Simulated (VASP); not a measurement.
# HfZrW4 (F-43m) in VASP: single point with PBEsol

Aim: the single point of HfZrW4 with PBEsol.

Everything below comes from runs of VASP 6.6.1. Logs are shortened: lines on timing, memory, paths and dates and some standing lists are left out, and cuts for length are marked.

## Step 1: The cell of the first run

Symmetry: F-43m, No. 216, cubic system. The conventional cell has a = 7.613 Å, b = 7.613 Å, c = 7.613 Å, α = 90.00°, β = 90.00°, γ = 90.00°. Within 4.2 Å of Zr (site symmetry -43m) lie 12 W at 3.16 Å and 4 Hf at 3.30 Å. Hf (site symmetry -43m) has 12 W at 3.16 Å and 4 Zr at 3.30 Å within 4.2 Å. W (site symmetry 3m) has 6 W at 2.69 Å and 3 Hf at 3.16 Å and 3 Zr at 3.16 Å within 3.5 Å.

## Step 2: Single point, PBEsol

File INCAR:

```
PREC     = Accurate       # precision mode
ENCUT    = 520            # plane-wave cutoff, eV
EDIFF    = 1E-6           # SCF threshold, eV
ISMEAR   = 0              # smearing method
SIGMA    = 0.1            # smearing width, eV
LREAL    = False          # projectors in reciprocal space
LASPH    = True           # aspherical terms in the spheres
NELM     = 100            # most SCF steps
ALGO     = Fast           # electronic algorithm
ISIF     = 2              # what is computed and relaxed
LWAVE    = False          # write WAVECAR
LCHARG   = False          # write CHGCAR
GGA      = PS             # functional
NBANDS   = 48             # bands
```

File KPOINTS:

```
regular mesh
0
Gamma
  8 8 8
```

File POSCAR:

```
HfZrW4
1.0
    0.0000000000      3.8065188700      3.8065188700
    3.8065188700      0.0000000000      3.8065188700
    3.8065188700      3.8065188700      0.0000000000
Zr Hf W
1 1 4
Direct
    0.0000000000      0.0000000000      0.0000000000
    0.7500000000      0.7500000000      0.7500000000
    0.3750301000      0.3750301000      0.3750301000
    0.8749097100      0.3750301000      0.3750301000
    0.3750301000      0.3750301000      0.8749097100
    0.3750301000      0.8749097100      0.3750301000
```

Potentials or basis: VASP PAW PBE potentials, release 64 (Zr_sv, Hf_pv, W_sv).

Command:

```console
$ cat potpaw_PBE.64/Zr_sv/POTCAR potpaw_PBE.64/Hf_pv/POTCAR potpaw_PBE.64/W_sv/POTCAR > POTCAR
$ mpirun -np 1 vasp_std > vasp.out
```

OUTCAR:

```text
PREC = Accurate
   ENCUT = 520
   EDIFF = 1E-6
   ISMEAR = 0
   LREAL = False
   LASPH = True
   NELM = 100
   ISIF = 2
   GGA = PS

 ion  position               nearest neighbor table
   1  0.000  0.000  0.000-   4 3.16   6 3.16   4 3.16   5 3.16   5 3.16   6 3.16   3 3.16   3 3.16
                             3 3.16   4 3.16   5 3.16   6 3.16   2 3.30   2 3.30   2 3.30   2 3.30
   2  0.750  0.750  0.750-   4 3.16   5 3.16   6 3.16   3 3.16   3 3.16   3 3.16   6 3.16   4 3.16
                             6 3.16   5 3.16   4 3.16   5 3.16   1 3.30   1 3.30   1 3.30   1 3.30
   3  0.375  0.375  0.375-   4 2.69   5 2.69   6 2.69   5 2.69   6 2.69   4 2.69   2 3.16   2 3.16
                             2 3.16   1 3.16   1 3.16   1 3.16
   4  0.875  0.375  0.375-   3 2.69   5 2.69   6 2.69   3 2.69   5 2.69   6 2.69   2 3.16   2 3.16
                             2 3.16   1 3.16   1 3.16   1 3.16
   5  0.375  0.375  0.875-   3 2.69   4 2.69   6 2.69   3 2.69   6 2.69   4 2.69   2 3.16   2 3.16
                             2 3.16   1 3.16   1 3.16   1 3.16
   6  0.375  0.875  0.375-   3 2.69   4 2.69   5 2.69   5 2.69   3 2.69   4 2.69   2 3.16   2 3.16
                             2 3.16   1 3.16   1 3.16   1 3.16

  LATTYP: Found a face centered cubic cell.
 ALAT       =     7.6130377400

  Lattice vectors:

 A1 = (   0.0000000000,   3.8065188700,   3.8065188700)
 A2 = (   3.8065188700,   0.0000000000,   3.8065188700)
 A3 = (   3.8065188700,   3.8065188700,   0.0000000000)

Analysis of symmetry for initial positions (statically):
=====================================================================
 Subroutine PRICEL returns:
 Original cell was already a primitive cell.

 Routine SETGRP: Setting up the symmetry group for a
 face centered cubic supercell.

 Subroutine GETGRP returns: Found 24 space group operations
 (whereof 24 operations were pure point group operations)
 out of a pool of 48 trial point group operations.

The static configuration has the point symmetry T_d .

Analysis of symmetry for dynamics (positions and initial velocities):
=====================================================================
 Subroutine PRICEL returns:
 Original cell was already a primitive cell.

 Routine SETGRP: Setting up the symmetry group for a
 face centered cubic supercell.

 Subroutine GETGRP returns: Found 24 space group operations
 (whereof 24 operations were pure point group operations)
 out of a pool of 48 trial point group operations.

The dynamic configuration has the point symmetry T_d .

 Subroutine INISYM returns: Found 24 space group operations
 (whereof 24 operations are pure point group operations),
[... 110 lines left out ...]
   ISIF   =      2    stress and relaxation
   ISYM   =      2    0-nonsym 1-usesym 2-fastsym
   POTIM  = 0.5000    time-step for ionic-motion
   TEBEG  =    0.0;   TEEND  =   0.0 temperature during run
   PSTRESS=    0.0 pullay stress
   NELECT =      78.0000    total number of electrons
   NUPDOWN=      -1.0000    fix difference up-down
   EMIN   =  10.00;   EMAX   =-10.00  energy-range for DOS
   EFERMI =   0.00;   METHOD = LEGACY
   ISMEAR =     0;   SIGMA  =   0.10  broadening in eV -4-tet -1-fermi 0-gaus
   EFERMI_NEDOS =   21; number of points for ismear=-14 and -15
   IALGO  =     68    algorithm
   IMIX   =      4    mixing-type and parameters
     AMIX     =   0.40;   BMIX     =  1.00
     AMIX_MAG =   1.60;   BMIX_MAG =  1.00
  volume/ion in A,a.u.               =      18.38       124.07
  Fermi-wavevector in a.u.,A,eV,Ry     =   1.458484  2.756135 28.941987  2.127176
  Thomas-Fermi vector in A             =   2.575163
   LORBIT       =      0    0 simple, 1 ext, 2 COOP (PROOUT), +10 PAW based schemes
   GGA     = PS    functional components
   LHFCALC =     F    Hartree Fock is set to
   AEXX    =    0.0000 exact exchange contribution
   IVDW    =     0    specifies the selected vdW correction
   LEPSILON=     F    determine dielectric tensor
   LRPA    =     F    only Hartree local field effects (RPA)
 non-spin polarized calculation
 RMM-DIIS sequential band-by-band and
 Gauss-broadening in eV      SIGMA  =   0.10
  energy-cutoff  :      520.00
  volume of cell :      110.31
 maximum number of plane-waves:      2996
   NGX = 21   NGY = 21   NGZ = 21

 number of electron      78.0000000 magnetization

 Free energy of the ion-electron system (eV)
  ---------------------------------------------------
  ext. energy  EPLUGINS =         0.00000000
  ---------------------------------------------------
  free energy    TOTEN  =       -75.67077148 eV

  energy without entropy =      -75.65689413  energy(sigma->0) =      -75.66383280

 E-fermi :   8.6877     XC(G=0): -12.6848

 val. band max:        8.6876780160   @ k =   0.1250   0.1250   0.0000
 cond. band min:       8.7196948339   @ k =   0.1250   0.0000   0.0000
 fundamental gap:      0.0320168179
 Fermi energy:         8.6877350462

 k-point     1 :       0.0000    0.0000    0.0000
  band No.  band energies     occupation
      1     -64.7879      2.00000
      2     -64.6397      2.00000
      3     -64.6397      2.00000
      4     -64.6397      2.00000
      5     -39.4714      2.00000
      6     -30.0502      2.00000
[... 1213 lines left out ...]
     47      11.7422      0.00000
     48      11.9251      0.00000

 [... further k-points ...]

------------------------ aborting loop because EDIFF is reached ----------------------------------------

  FORCE on cell =-STRESS in cart. coord.  units (eV):
  Direction    XX          YY          ZZ          XY          YZ          ZX
  --------------------------------------------------------------------------------------
  -------------------------------------------------------------------------------------
  Total       -3.0532750     -3.0532750     -3.0532750     -0.0000000      0.0000000     -0.0000000
  in kB      -44.3468259    -44.3468259    -44.3468259     -0.0000000      0.0000000     -0.0000000
  external PRESSURE =     -44.3468259 kB  Pullay stress =       0.0000000 kB

 VOLUME and BASIS-vectors are now :
 -----------------------------------------------------------------------------
  energy-cutoff  :      520.00
  volume of cell :      110.31
      direct lattice vectors                 reciprocal lattice vectors
     0.000000000  3.806518870  3.806518870    -0.131353611  0.131353611  0.131353611
     3.806518870  0.000000000  3.806518870     0.131353611 -0.131353611  0.131353611
     3.806518870  3.806518870  0.000000000     0.131353611  0.131353611 -0.131353611

 POSITION                                       TOTAL-FORCE (eV/Angst)
 -----------------------------------------------------------------------------------
      0.00000      0.00000      0.00000        -0.000000     -0.000000      0.000000
      5.70978      5.70978      5.70978        -0.000000     -0.000000      0.000000
      2.85512      2.85512      2.85512        -0.002825     -0.002825     -0.002825
      2.85512      4.75792      4.75792        -0.002825      0.002825      0.002825
      4.75792      4.75792      2.85512         0.002825      0.002825     -0.002825
      4.75792      2.85512      4.75792         0.002825     -0.002825      0.002825
 -----------------------------------------------------------------------------------
    total drift:                               -0.000083     -0.000083     -0.000083

  FREE ENERGIE OF THE ION-ELECTRON SYSTEM (eV)
  ---------------------------------------------------
  free  energy   TOTEN  =       -75.6707714766 eV

  energy  without entropy=      -75.6568941323  energy(sigma->0) =      -75.66383280
```

stdout:

```text
POSCAR found type information on POSCAR ZrHfW
 POSCAR found :  3 types and       6 ions
 scaLAPACK will be used
 -----------------------------------------------------------------------------
|                                                                             |
|                                                                             |
|     You enforced a specific xc type in the INCAR file but a different       |
|     I HOPE YOU KNOW WHAT YOU ARE DOING!                                     |
|                                                                             |
 -----------------------------------------------------------------------------

 LDA part: xc-table for (Slater+PW92), standard interpolation
 POSCAR, INCAR and KPOINTS ok, starting setup
 FFT: planning ... GRIDC
 FFT: planning ... GRID_SOFT
 FFT: planning ... GRID
 WAVECAR not read
 entering main loop
WARNING in EDDRMM: call to ZHEGV failed, returncode =   8  4     47
WARNING in EDDRMM: call to ZHEGV failed, returncode =   6  3     33
WARNING in EDDRMM: call to ZHEGV failed, returncode =   6  3     26
```

Run time: 7.8 min. Hardware: 1 thread of AMD EPYC 7R43 (Zen 3), shared host; peak memory 0.3 GiB.

What came out:

```yaml
Free_energy: -75.6708 eV
Pressure: -4.4 GPa
Largest_force: 0.005 eV/Å
Band_gap_on_the_k_mesh: zero (band 39 reaches 9.93 eV, above the bottom of band 40 at 8.40 eV)
```

Forces in eV/Å, atoms in the order of the input:
```
Zr   0.000  0.000  0.000
Hf   0.000  0.000  0.000
W   -0.003 -0.003 -0.003
W   -0.003  0.003  0.003
W    0.003  0.003 -0.003
W    0.003 -0.003  0.003
```

Caveat: the PAW data sets were made with another functional, which shifts forces and pressure a little; spin-orbit coupling is left out, which moves the levels of the heavy elements.
